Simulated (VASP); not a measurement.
# CdSe (F-43m) in VASP: single point with PBE

Aim: the single point of CdSe with PBE.

Program: VASP 6.6.1. These are calculated values, not measurements. Logs are shortened: lines on timing, memory, paths and dates and some standing lists are left out, and cuts for length are marked.

## 1. Starting point

It takes space group F-43m (No. 216, cubic). Conventional cell: a = 6.141 Å, b = 6.141 Å, c = 6.141 Å, α = 90.00°, β = 90.00°, γ = 90.00°. Around Cd (site symmetry -43m) lie 4 Se at 2.66 Å. Around Se (site symmetry -43m) lie 4 Cd at 2.66 Å.

Measurements of this composition are mostly on another form, of space group No. 186.

## 2. Single point, PBE

File INCAR:

```
SYSTEM = CdSe
ALGO = Normal ; EDIFF = 1E-7
ENCUT = 520 ; GGA = PE
ISIF = 2 ; ISMEAR = 0
LASPH = .True. ; LCHARG = .False.
LREAL = .False. ; LUSENCCL = .False.
LWAVE = .False. ; NBANDS = 16
NELM = 100 ; PREC = Accurate
SIGMA = 0.01
```

File KPOINTS:

```
k-points
0
Gamma
  4 4 4
  0 0 0
```

File POSCAR:

```
CdSe
1.0
    0.0000000000      3.0702711986      3.0702711986
    3.0702711986      0.0000000000      3.0702711986
    3.0702711986      3.0702711986      0.0000000000
Cd Se
1 1
Direct
    0.0000000000      0.0000000000      0.0000000000
    0.7500000000      0.7500000000      0.7500000000
```

Potentials or basis: VASP PAW PBE potentials, release 64 (Cd, Se).

Command:

```bash
$ cat potpaw_PBE.64/Cd/POTCAR potpaw_PBE.64/Se/POTCAR > POTCAR
$ mpirun -np 1 vasp_std > vasp.out
```

OUTCAR:

```text
SYSTEM = CdSe
   EDIFF = 1E-7
   ENCUT = 520
   GGA = PE
   ISIF = 2
   ISMEAR = 0
   LASPH = .True.
   LREAL = .False.
   NELM = 100
   PREC = Accurate

 ion  position               nearest neighbor table
   1  0.000  0.000  0.000-   2 2.66   2 2.66   2 2.66   2 2.66
   2  0.750  0.750  0.750-   1 2.66   1 2.66   1 2.66   1 2.66

  LATTYP: Found a face centered cubic cell.
 ALAT       =     6.1405423972

  Lattice vectors:

 A1 = (   0.0000000000,   3.0702711986,   3.0702711986)
 A2 = (   3.0702711986,   0.0000000000,   3.0702711986)
 A3 = (   3.0702711986,   3.0702711986,   0.0000000000)

Analysis of symmetry for initial positions (statically):
=====================================================================
 Subroutine PRICEL returns:
 Original cell was already a primitive cell.

 Routine SETGRP: Setting up the symmetry group for a
 face centered cubic supercell.

 Subroutine GETGRP returns: Found 24 space group operations
 (whereof 24 operations were pure point group operations)
 out of a pool of 48 trial point group operations.

The static configuration has the point symmetry T_d .

Analysis of symmetry for dynamics (positions and initial velocities):
=====================================================================
 Subroutine PRICEL returns:
 Original cell was already a primitive cell.

 Routine SETGRP: Setting up the symmetry group for a
 face centered cubic supercell.

 Subroutine GETGRP returns: Found 24 space group operations
 (whereof 24 operations were pure point group operations)
 out of a pool of 48 trial point group operations.

The dynamic configuration has the point symmetry T_d .

 Subroutine INISYM returns: Found 24 space group operations
 (whereof 24 operations are pure point group operations),
 and found     1 'primitive' translations

----------------------------------------------------------------------------------------

                                     Primitive cell

  volume of cell :      57.8842

  direct lattice vectors                    reciprocal lattice vectors
     0.000000000  3.070271199  3.070271199    -0.162852063  0.162852063  0.162852063
     3.070271199  0.000000000  3.070271199     0.162852063 -0.162852063  0.162852063
     3.070271199  3.070271199  0.000000000     0.162852063  0.162852063 -0.162852063

  length of vectors
     4.342019169  4.342019169  4.342019169     0.282068048  0.282068048  0.282068048

  position of ions in fractional coordinates (direct lattice)
     0.000000000  0.000000000  0.000000000
     0.750000000  0.750000000  0.750000000

  ion indices of the primitive-cell ions
   primitive index   ion index
                 1           1
                 2           2

----------------------------------------------------------------------------------------

 KPOINTS: k-points

Automatic generation of k-mesh.
 Grid dimensions read from file:
 generate k-points for:    4    4    4

 Generating k-lattice:

  Cartesian coordinates                     Fractional coordinates (reciprocal lattice)
    -0.040713016  0.040713016  0.040713016     0.250000000  0.000000000  0.000000000
     0.040713016 -0.040713016  0.040713016     0.000000000  0.250000000  0.000000000
     0.040713016  0.040713016 -0.040713016     0.000000000  0.000000000  0.250000000

  Length of vectors
     0.070517012  0.070517012  0.070517012

  Shift w.r.t. Gamma in fractional coordinates (k-lattice)
     0.000000000  0.000000000  0.000000000

 Subroutine IBZKPT returns following result:
 ===========================================

 Found      8 irreducible k-points:

 Following reciprocal coordinates:
            Coordinates               Weight
  0.000000  0.000000  0.000000      1.000000
  0.250000  0.000000  0.000000      8.000000
  0.500000  0.000000  0.000000      4.000000
  0.250000  0.250000  0.000000      6.000000
  0.500000  0.250000  0.000000     24.000000
 -0.250000  0.250000  0.000000     12.000000
  0.500000  0.500000  0.000000      3.000000
 -0.250000  0.500000  0.250000      6.000000
   k-points           NKPTS =      8   k-points in BZ     NKDIM =      8   number of bands    NBANDS=     16
   number of dos      NEDOS =    301   number of ions     NIONS =      2
   total plane-waves  NPLWV =  32768
   dimension x,y,z NGX =    32 NGY =   32 NGZ =   32
   dimension x,y,z NGXF=    64 NGYF=   64 NGZF=   64
   ions per type =               1   1
   NGX,Y,Z   is equivalent  to a cutoff of  12.25, 12.25, 12.25 a.u.
   NGXF,Y,Z  is equivalent  to a cutoff of  24.50, 24.50, 24.50 a.u.
 SYSTEM =  CdSe
   PREC   = accura    normal or accurate (medium, high low for compatibility)
   ISTART =      0    job   : 0-new  1-cont  2-samecut
   ICHARG =      2    charge: 1-file 2-atom 10-const
   ISPIN  =      1    spin polarized calculation?
   LNONCOLLINEAR =      F non collinear calculations
   LSORBIT =      F    spin-orbit coupling
   LASPH  =      T    aspherical Exc in radial PAW
   ENCUT  =  520.0 eV  38.22 Ry    6.18 a.u.   8.07  8.07  8.07*2*pi/ulx,y,z
   NELM   =    100;   NELMIN=  2; NELMDL= -5     # of ELM steps
   EDIFF  = 0.1E-06   stopping-criterion for ELM
   LREAL  =      F    real-space projection
   EDIFFG = 0.1E-05   stopping-criterion for IOM
   NSW    =      0    number of steps for IOM
   IBRION =     -1    ionic relax: 0-MD 1-quasi-New 2-CG
   NFREE  =      0    steps in history (QN), initial steepest desc. (CG)
   ISIF   =      2    stress and relaxation
   ISYM   =      2    0-nonsym 1-usesym 2-fastsym
   POTIM  = 0.5000    time-step for ionic-motion
   TEBEG  =    0.0;   TEEND  =   0.0 temperature during run
   PSTRESS=    0.0 pullay stress
   NELECT =      18.0000    total number of electrons
   NUPDOWN=      -1.0000    fix difference up-down
   EMIN   =  10.00;   EMAX   =-10.00  energy-range for DOS
   EFERMI =   0.00;   METHOD = LEGACY
   ISMEAR =     0;   SIGMA  =   0.01  broadening in eV -4-tet -1-fermi 0-gaus
   EFERMI_NEDOS =   21; number of points for ismear=-14 and -15
   IALGO  =     38    algorithm
   IMIX   =      4    mixing-type and parameters
     AMIX     =   0.40;   BMIX     =  1.00
     AMIX_MAG =   1.60;   BMIX_MAG =  1.00
  volume/ion in A,a.u.               =      28.94       195.31
  Fermi-wavevector in a.u.,A,eV,Ry     =   1.109121  2.095935 16.737199  1.230149
  Thomas-Fermi vector in A             =   2.245657
   LORBIT       =      0    0 simple, 1 ext, 2 COOP (PROOUT), +10 PAW based schemes
   GGA     = PE    functional components
   LHFCALC =     F    Hartree Fock is set to
   AEXX    =    0.0000 exact exchange contribution
   IVDW    =     0    specifies the selected vdW correction
   LEPSILON=     F    determine dielectric tensor
   LRPA    =     F    only Hartree local field effects (RPA)
 non-spin polarized calculation
 Gauss-broadening in eV      SIGMA  =   0.01
  energy-cutoff  :      520.00
  volume of cell :       57.88
 maximum number of plane-waves:      1588
   NGX = 17   NGY = 17   NGZ = 17

 number of electron      18.0000008 magnetization

 Free energy of the ion-electron system (eV)
  ---------------------------------------------------
  ext. energy  EPLUGINS =         0.00000000
  ---------------------------------------------------
  free energy    TOTEN  =        -5.44340362 eV

  energy without entropy =       -5.44340362  energy(sigma->0) =       -5.44340362

 E-fermi :   0.8051     XC(G=0):  -8.7438

 val. band max:        0.7470746730   @ k =   0.0000   0.0000   0.0000
 cond. band min:       1.2817098253   @ k =   0.0000   0.0000   0.0000
 fundamental gap:      0.5346351523
 Fermi energy:         0.8051357333

 k-point     1 :       0.0000    0.0000    0.0000
  band No.  band energies     occupation
      1     -11.6842      2.00000
      2      -7.1241      2.00000
      3      -7.1241      2.00000
      4      -7.1241      2.00000
      5      -6.7824      2.00000
      6      -6.7824      2.00000
[... 8 lines left out ...]
     15      11.7647      0.00000
     16      11.7647      0.00000

 k-point     2 :       0.2500    0.0000    0.0000
  band No.  band energies     occupation
      1     -11.5110      2.00000
      2      -7.0738      2.00000
      3      -7.0738      2.00000
      4      -6.9224      2.00000
      5      -6.7802      2.00000
      6      -6.7802      2.00000
[... 8 lines left out ...]
     15      10.7757      0.00000
     16      10.8218      0.00000

 k-point     3 :       0.5000    0.0000    0.0000
  band No.  band energies     occupation
      1     -11.3353      2.00000
      2      -7.0377      2.00000
      3      -7.0377      2.00000
      4      -6.7605      2.00000
      5      -6.7605      2.00000
      6      -6.5058      2.00000
[... 8 lines left out ...]
     15      12.7830      0.00000
     16      12.7830      0.00000

 k-point     4 :       0.2500    0.2500    0.0000
  band No.  band energies     occupation
      1     -11.4545      2.00000
      2      -7.0127      2.00000
      3      -7.0127      2.00000
      4      -6.9688      2.00000
      5      -6.7866      2.00000
      6      -6.7555      2.00000
[... 8 lines left out ...]
     15      12.2821      0.00000
     16      13.8040      0.00000

 k-point     5 :       0.5000    0.2500    0.0000
  band No.  band energies     occupation
      1     -11.2817      2.00000
      2      -6.9949      2.00000
      3      -6.9587      2.00000
      4      -6.8393      2.00000
      5      -6.7507      2.00000
      6      -6.4730      2.00000
[... 8 lines left out ...]
     15      13.0155      0.00000
     16      13.6702      0.00000

 k-point     6 :      -0.2500    0.2500    0.0000
  band No.  band energies     occupation
      1     -11.3384      2.00000
      2      -7.0130      2.00000
      3      -7.0092      2.00000
      4      -6.7934      2.00000
      5      -6.7904      2.00000
      6      -6.5826      2.00000
[... 8 lines left out ...]
     15      11.8893      0.00000
     16      13.6934      0.00000

 k-point     7 :       0.5000    0.5000    0.0000
  band No.  band energies     occupation
      1     -11.2255      2.00000
      2      -6.9443      2.00000
      3      -6.8848      2.00000
      4      -6.8848      2.00000
      5      -6.7286      2.00000
      6      -6.4437      2.00000
[... 8 lines left out ...]
     15      13.0873      0.00000
     16      14.0008      0.00000

 k-point     8 :      -0.2500    0.5000    0.2500
  band No.  band energies     occupation
      1     -11.2263      2.00000
      2      -6.9513      2.00000
      3      -6.9486      2.00000
      4      -6.8131      2.00000
      5      -6.7771      2.00000
      6      -6.3307      2.00000
[... 8 lines left out ...]
     15      13.2964      0.00000
     16      13.6816      0.00000

------------------------ aborting loop because EDIFF is reached ----------------------------------------

  FORCE on cell =-STRESS in cart. coord.  units (eV):
  Direction    XX          YY          ZZ          XY          YZ          ZX
  --------------------------------------------------------------------------------------
  -------------------------------------------------------------------------------------
  Total        0.6313823      0.6313823      0.6313823     -0.0000000     -0.0000000      0.0000000
  in kB       17.4760297     17.4760297     17.4760297     -0.0000000     -0.0000000      0.0000000
  external PRESSURE =      17.4760297 kB  Pullay stress =       0.0000000 kB

 VOLUME and BASIS-vectors are now :
 -----------------------------------------------------------------------------
  energy-cutoff  :      520.00
  volume of cell :       57.88
      direct lattice vectors                 reciprocal lattice vectors
     0.000000000  3.070271199  3.070271199    -0.162852063  0.162852063  0.162852063
     3.070271199  0.000000000  3.070271199     0.162852063 -0.162852063  0.162852063
     3.070271199  3.070271199  0.000000000     0.162852063  0.162852063 -0.162852063

 POSITION                                       TOTAL-FORCE (eV/Angst)
 -----------------------------------------------------------------------------------
      0.00000      0.00000      0.00000         0.000000      0.000000      0.000000
      4.60541      4.60541      4.60541        -0.000000     -0.000000     -0.000000
 -----------------------------------------------------------------------------------
    total drift:                                0.000001      0.000001      0.000000

  FREE ENERGIE OF THE ION-ELECTRON SYSTEM (eV)
  ---------------------------------------------------
  free  energy   TOTEN  =        -5.4434036213 eV

  energy  without entropy=       -5.4434036213  energy(sigma->0) =       -5.44340362
```

It took 17 s on 1 × NVIDIA H100 80GB with 1 thread of AMD EPYC 7R13 (Zen 3), shared host; peak memory 1.2 GiB.

What came out:

- Free energy: -5.4434 eV
- Pressure: 1.7 GPa
- Band gap on the k mesh: 0.53 eV, direct

Caveat: the k mesh is coarse (spacing up to 0.44 Å⁻¹), so the values aren't converged. Expect the measured gap to be larger: semilocal functionals such as PBE lack the derivative discontinuity.
